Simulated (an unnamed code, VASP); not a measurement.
# MnS: VASP beside the unnamed code, part 2 of 2

Wanted: the spread between two codes on one cell, functional and k mesh. The start cell is built, not measured: As first built, before any earlier steps moved the atoms: it takes the MnSe structure with some of its atoms replaced by other elements, volume scaled by an estimate. The cell comes out of the VASP series on this material, whose earlier steps may have relaxed, scaled or displaced it; both programs get it as it stands.

VASP 6.6.1 and the unnamed code.

So far. Step 2 (VASP: relaxation of cell and atoms, PBE): Experiment finds antiferromagnetic order in this phase (below 150 K, arxiv:1108.4537), so this ferromagnetic run describes another state.

## (3) the unnamed code: relaxation of cell and atoms, PBE

Level of this step: the unnamed code beside VASP: Kohn-Sham DFT, plane waves, PBE (unnamed code).

The unnamed code runs on its default PAW (the set named soft_2) files.

The same cell, functional, mesh and smearing now go to the unnamed code, which takes its cutoff from its data sets.

input.yaml

```yaml
crystal:
  lattice:
    - [0.0, 2.5544641168, 2.5544641168]
    - [2.5544641168, 0.0, 2.5544641168]
    - [2.5544641168, 2.5544641168, 0.0]
  atoms:
    - { symbol: Mn, position: [0.0, 0.0, 0.0], spin: 4.0 }
    - { symbol: S, position: [0.5, 0.5, 0.5] }
hamiltonian:
  xc: pbe
  pseudopotentials: { kind: paw }
magnetization:
  spin_polarized: true
kpoints:
  mp_grid: { grid: [8, 8, 8] }
scf:
  occupations: { method: fermi_dirac, width: 0.05 }
relax:
  f_tol: 0.01
  max_steps: 60
  cell: { stress_tol: 0.05 }
output:
  forces: true
  stress: true
```

The run is started by

```
dft run input.yaml --threads 4 --pin off --max-ram 9216MiB --backend cpu --events-out ev --progress --plain --runs-dir out
```

Numbers of over 12 decimals in the logs are rounded to 6 here.

Output:

```text
Engine: dft, aarch64-unknown-linux-gnu
Pseudopotentials: kind: paw
Pseudopotential: Mn, paw, valence charge 15, recommended cutoff 420 eV (normal), Mn.paw
Pseudopotential: S, paw, valence charge 6, recommended cutoff 420 eV (normal), S.paw
Functional definition: PBE
  parameter kappa = 0.804
  parameter beta = 0.066725
  exchange = pbe_x(kappa = kappa, mu = beta*pi^2/3)
  correlation = pbe_c(beta = beta)
Crystal: 2 atoms, lattice volume = 33.337 Å³
Basis set: ecut = 420 eV, 645 PW (Γ), exchange–correlation on 50×50×50 points (8 copies of the dense FFT grid, shifted against one another)
Bands: 17, of which v1, the nominal top of the filled ones, is band 11 counted from 1 (10 counted from 0)
Symmetry: 48 space group operations
Space group: Fm-3m (ITA 225), of the structure as read, at distance tolerance 3.2e-5 Å
Magnetic group: BNS 225.116 (UNI 1618), of the structure as read, at distance tolerance 3.2e-5 Å
k-points: 29 of 512
Non-local potential: Mn, projectors of the file, l = 0: 3, l = 1: 2, l = 2: 3, l = 3: 1
Non-local potential: S, projectors of the file, l = 0: 2, l = 1: 2, l = 2: 2
PAW form: soft (Blöchl's): semilocal exchange-correlation on the pseudo side does not see the compensation charge
PAW one-centre angular grid: Mn, 590 points (default); XC on 64 Gauss nodes
PAW one-centre angular grid: S, 110 points (default); XC on 64 Gauss nodes
Initial density: superposition of atomic densities (chi_scale 0.1, normalization cell, long waves kept (reshape's long-wave potential 0.00 eV rms))
Starting moments: Σ|m| = 4 μB on 1 of 2 sites
Initial wavefunctions: pseudopotential atomic-orbital guess
Functional: x = pbe(κ = 0.804, μ = 0.219515), c = pbe(β = 0.066725)
SCF iter   1: F=—  HF=-4801.470762 eV  |F-HF|=—  |Δ(HF+E_count)|=         —  Δρ=7.26e-2 (↑7.26e-2 ↓1.59e-2)  dr2=2.05e0  dr2_m=3.12e-1  M=4.333 μB ∫|m|=4.333 μB  β_m=0.30  ethr=3.10e-3  ⟨swp⟩=4.3  Hψ=4574  notcnv=0
Mixer restart at iter 1: flushing history
preconditioner: auto → Kerker (q_TF=auto, 2.526 Å⁻¹)  [metal: Δε(μ)=0.017 eV  Ē_g=9.512 eV  σ=0.050 eV  W_gap=0.09  n_scr=14 (ndim 8)  ℏωp=23.2 eV  f_vac=0.000  D(μ)=2.04/eV (n_scr^D=14)]
spin=Collinear: Kerker preconditioning applied to the charge; magnetization (m = ρ↑ − ρ↓) channel mixes plain (no charge-response kernel on spin).
SCF iter   2: F=—  HF=-4801.646531 eV  |F-HF|=—  |Δ(HF+E_count)|=   1.76e-1  Δρ=3.77e-2 (↑3.77e-2 ↓1.01e-2)  dr2=5.37e-1  dr2_m=1.14e-1  M=4.375 μB ∫|m|=4.375 μB  β_m=0.44  ethr=3.10e-3  ⟨swp⟩=2.5  Hψ=2095  notcnv=0  defer=24
SCF iter   3: F=—  HF=-4801.825713 eV  |F-HF|=—  |Δ(HF+E_count)|=   1.79e-1  Δρ=1.23e-2 (↑1.23e-2 ↓7.00e-3)  dr2=6.41e-2  dr2_m=1.83e-2  M=4.459 μB ∫|m|=4.459 μB  β_m=0.65  ethr=2.56e-3  ⟨swp⟩=2.2  Hψ=1594  notcnv=0  defer=26
SCF iter   4: F=—  HF=-4801.842157 eV  |F-HF|=—  |Δ(HF+E_count)|=         —  Δρ=5.18e-3 (↑2.81e-3 ↓5.18e-3)  dr2=1.22e-2  dr2_m=1.67e-3  M=4.586 μB ∫|m|=4.586 μB  β_m=0.65  ethr=3.05e-4  ⟨swp⟩=2.5  Hψ=1902  notcnv=0  defer=27
Mixer restart at iter 4: flushing history
SCF iter   5: F=—  HF=-4801.848862 eV  |F-HF|=—  |Δ(HF+E_count)|=   6.71e-3  Δρ=2.58e-3 (↑1.83e-3 ↓2.58e-3)  dr2=2.30e-3  dr2_m=1.11e-3  M=4.596 μB ∫|m|=4.596 μB  β_m=0.82  ethr=5.80e-5  ⟨swp⟩=2.5  Hψ=1748  notcnv=0  defer=33
SCF iter   6: F=—  HF=-4801.849848 eV  |F-HF|=—  |Δ(HF+E_count)|=   9.86e-4  Δρ=1.49e-3 (↑1.49e-3 ↓5.68e-4)  dr2=9.79e-4  dr2_m=8.49e-5  M=4.595 μB ∫|m|=4.595 μB  β_m=0.71  ethr=1.10e-5  ⟨swp⟩=2.0  Hψ=1645  notcnv=0  defer=34
SCF iter   7: F=—  HF=-4801.849451 eV  |F-HF|=—  |Δ(HF+E_count)|=   3.97e-4  Δρ=3.57e-4 (↑3.15e-4 ↓3.57e-4)  dr2=7.72e-5  dr2_m=2.69e-6  M=4.597 μB ∫|m|=4.597 μB  β_m=0.86  ethr=4.66e-6  ⟨swp⟩=2.0  Hψ=1826  notcnv=0  defer=34
SCF iter   8: F=—  HF=-4801.849583 eV  |F-HF|=—  |Δ(HF+E_count)|=   1.32e-4  Δρ=1.19e-4 (↑8.19e-5 ↓1.19e-4)  dr2=1.11e-5  dr2_m=9.83e-7  M=4.595 μB ∫|m|=4.595 μB  β_m=0.93  ethr=3.67e-7  ⟨swp⟩=2.4  Hψ=1436  notcnv=0  defer=34
SCF iter   9: F=—  HF=-4801.849595 eV  |F-HF|=—  |Δ(HF+E_count)|=   1.15e-5  Δρ=4.21e-5 (↑4.21e-5 ↓2.43e-5)  dr2=8.41e-7  dr2_m=5.25e-8  M=4.594 μB ∫|m|=4.594 μB  β_m=0.96  ethr=5.29e-8  ⟨swp⟩=2.0  Hψ=1284  notcnv=0  defer=34
SCF iter  10: F=—  HF=-4801.849595 eV  |F-HF|=—  |Δ(HF+E_count)|=   4.23e-7  Δρ=8.15e-6 (↑8.15e-6 ↓4.32e-6)  dr2=2.44e-8  dr2_m=6.85e-9  M=4.594 μB ∫|m|=4.595 μB  β_m=0.98  ethr=4.01e-9  ⟨swp⟩=2.7  Hψ=1548  notcnv=0  defer=34
SCF iter  11: F=-4801.849595 eV  HF=-4801.849595 eV  |F-HF|=8.26e-9  |Δ(HF+E_count)|=   4.01e-8  Δρ=3.85e-6 (↑1.90e-6 ↓3.85e-6)  dr2=1.12e-8  dr2_m=1.11e-9  M=4.594 μB ∫|m|=4.595 μB  ethr=1.16e-10  ⟨swp⟩=2.0  Hψ=2832  notcnv=0
SCF 1 converged in 11 iterations: F = -4801.849595 eV  dr2 = 1.12e-8
  greatest PAW one-centre occupation: 1.003 electrons in one spin orbital (limit 2), on the Mn atom at site 0 (counted from 0), in its partial waves of l = 1
relax step   1: F+E_penalty+E_count = -4801.84959498 eV  Δ(F+E_penalty+E_count) = +0.000e0 eV  max|allowed force component| = 1.906e-30 eV/Å  Δτ_max = 0.0000 Å  P = +0.612 GPa  Ω = 33.337 Å³  (11 SCF iters, dr2 threshold 1.00e-7 eV, accepted)
[...]
relax step   2: F+E_penalty+E_count = -4801.85004810 eV  Δ(F+E_penalty+E_count) = -4.531e-4 eV  max|allowed force component| = 1.150e-30 eV/Å  Δτ_max = 0.0000 Å  P = +0.267 GPa  Ω = 33.519 Å³  energy of the carried Pulay correction = -4.690e-5 eV  (6 SCF iters, dr2 threshold 2.00e-7 eV, accepted)
[...]
relax step   3: F+E_penalty+E_count = -4801.85012845 eV  Δ(F+E_penalty+E_count) = -8.035e-5 eV  max|allowed force component| = 9.072e-30 eV/Å  Δτ_max = 0.0000 Å  P = -0.004 GPa  Ω = 33.662 Å³  energy of the carried Pulay correction = -8.340e-5 eV  (6 SCF iters, dr2 threshold 1.78e-7 eV, accepted)
[...]
relax step   4: F+E_penalty+E_count = -4801.85021184 eV  Δ(F+E_penalty+E_count) = -8.339e-5 eV  max|allowed force component| = 1.012e-29 eV/Å  Δτ_max = 0.0000 Å  P = -0.005 GPa  Ω = 33.662 Å³  stress off target by 5.21e-3 GPa  SCF on the basis re-selected at this cell (its energy is not comparable with the rows above)  (7 SCF iters)
basis re-selected at this cell: Δ(F+E_penalty+E_count) = -8.339e-5 eV, ΔP = -0.001 GPa vs the last step (what re-selecting the basis moved, of the pressure what is left beyond the Pulay correction that the steps carried, after the strain that the cell walked since its last selection, with what the two solves' SCF thresholds leave and, on support functions, any second-order correction that the steps lacked; it is no m [...]
SCF converged after 7 iterations
Magnetization: 4.6177 μB (12.8089 up, 8.1911 down)
Absolute magnetization: 4.6178 μB (∫|ρ↑−ρ↓|, with the PAW one-centre terms)
Spin contamination: 0.0343 ħ² per cell (⟨S²⟩ above its minimum at these occupations)
Per-site moments (μB) at R_I (Å): [(4.114754, 1.057127), (0.142420, 1.057127)]
Free energy (F): -4801.850212 eV
Harris-Foulkes:  -4801.850212 eV  (|F-HF|=2.73e-12)
Internal energy: -4801.843863 eV  (E = F + TS)
E sigma→0 (E₀):  -4801.847038 eV
Entropy (-TS):   -0.006348 eV (-3.174 meV/atom)
Fermi energy:    11.047657 eV
--- Per-component energies (eV) ---
  E_band       = -283.531675
  E_kinetic    = 407.294529
  E_local      = -2407.337448  (includes V_loc(G=0)·N_el)
  E_nonlocal   = 280.432030
  E_hartree    = 989.990366
  E_xc         = -208.589929
  E_vxc        = -230.013809  (∫ρ·V_xc dr)
  E_paw        = -1907.143306  (= ΣΔE_a)
  E_vpaw       = -313.887686  (= ΣTr[D̂ρ^β])
  E_aug_tail   = -0.000008  (compensation charges beyond the density's cutoff)
  E_ewald      = -1956.490098
  E_smearing   = -0.006348  (= −TS)
  E_closure    = 0.000000  (closes the sum)
  Σ components = -4801.850212   (vs F -4801.850212, Δ=0.00e0)
--- Forces (eV/Å), atoms counted from 1 ---
  atom   1  Mn    -0.00000000    -0.00000000    -0.00000000
  atom   2  S      0.00000000    -0.00000000     0.00000000
  max |Σ_I F_I| component: 9.07e-30 eV/Å
--- Stress (GPa, compression-positive) ---
       -0.005207      -0.000000      -0.000000
       -0.000000      -0.005207      -0.000000
       -0.000000      -0.000000      -0.005207
  P = ⅓ Tr σ = -0.0052 GPa (-0.052 kbar)
--- Relaxed structure (3 steps of the walk, 3 accepted, 1 SCFs on fresh bases) ---
  F+E_penalty+E_count = -4801.85021184 eV   max|allowed force component| = 1.012e-29 eV/Å   (the final SCF, on the basis selected at the relaxed cell)
  cell:  # Å, volume = 33.6620 Å³
    - [0, 2.562732, 2.562732]
    - [2.562732, 0, 2.562732]
    - [2.562732, 2.562732, 0]
  atoms:
    - { symbol: Mn, position: [0, 0, 0] }
    - { symbol: S, position: [0.500000, 0.500000, 0.500000] }
```

The job ended after 2.9 s (4 threads of Arm Neoverse V2, shared host; peak memory 0.32 GiB; 8.1 s of CPU time).

## (4) Side by side

Known differences besides the PAW data sets themselves: both relaxations stop at a tolerance, which leaves soft axes loose, and VASP keeps its plane-wave basis; the data sets hold 21 valence electrons in the unnamed code (default PAW (the set named soft_2) files) and 19 in VASP; the cutoff is 420 eV in the unnamed code and 400 eV in VASP; VASP leaves aspherical gradient terms in its spheres out (LASPH is not set), the unnamed code keeps them; the unnamed code adds a Pulay correction to the stress that steers its cell, VASP none; site moments are counted in spheres of each program's own size. Total energies have different zeros and are not compared.

The two programs side by side:

```tsv
quantity	unnamed code	VASP	difference
volume (Å³)	33.66	33.39	+0.81 %
edge a after relaxation, in the typed setting (Å)	3.624	3.615	+0.27 %
total moment (μB)	4.62	4.60	+0.02
moment on Mn1 (μB)	4.12	4.17	-0.05
moment on S2 (μB)	0.14	0.10	+0.04
```

The walks stopped with -0.01 GPa left in the unnamed code and -0.01 GPa in VASP; each walk ends within a tolerance, so the volume difference is uncertain by about these residues over the bulk modulus, most in soft cells.

## (5) Summary of results

```json
{
  "difference in volume (relaxation of cell and atoms, PBE)": "0.81 %"
}
```

The difference in volume is 0.81 % (relaxation of cell and atoms, PBE), within the 1.2 % picked in this series as the mark of a large difference, as far as the stopping tolerances let one tell. Differences of this kind measure data sets and numerical settings, not the functional's error against experiment.

[Lines on the potential files, build, host, timing and source positions are cut from VASP's logs without a mark.]

[Logs are printed without paths, hosts, clocks, repeated set-up lines and the standing remarks that a program may print on its own settings, such as how far it seeks lower states.]

[Hosts, paths, dates, database ids (printed as entryN), source tags and the programs' standing remarks are cut or masked in the printed files.]
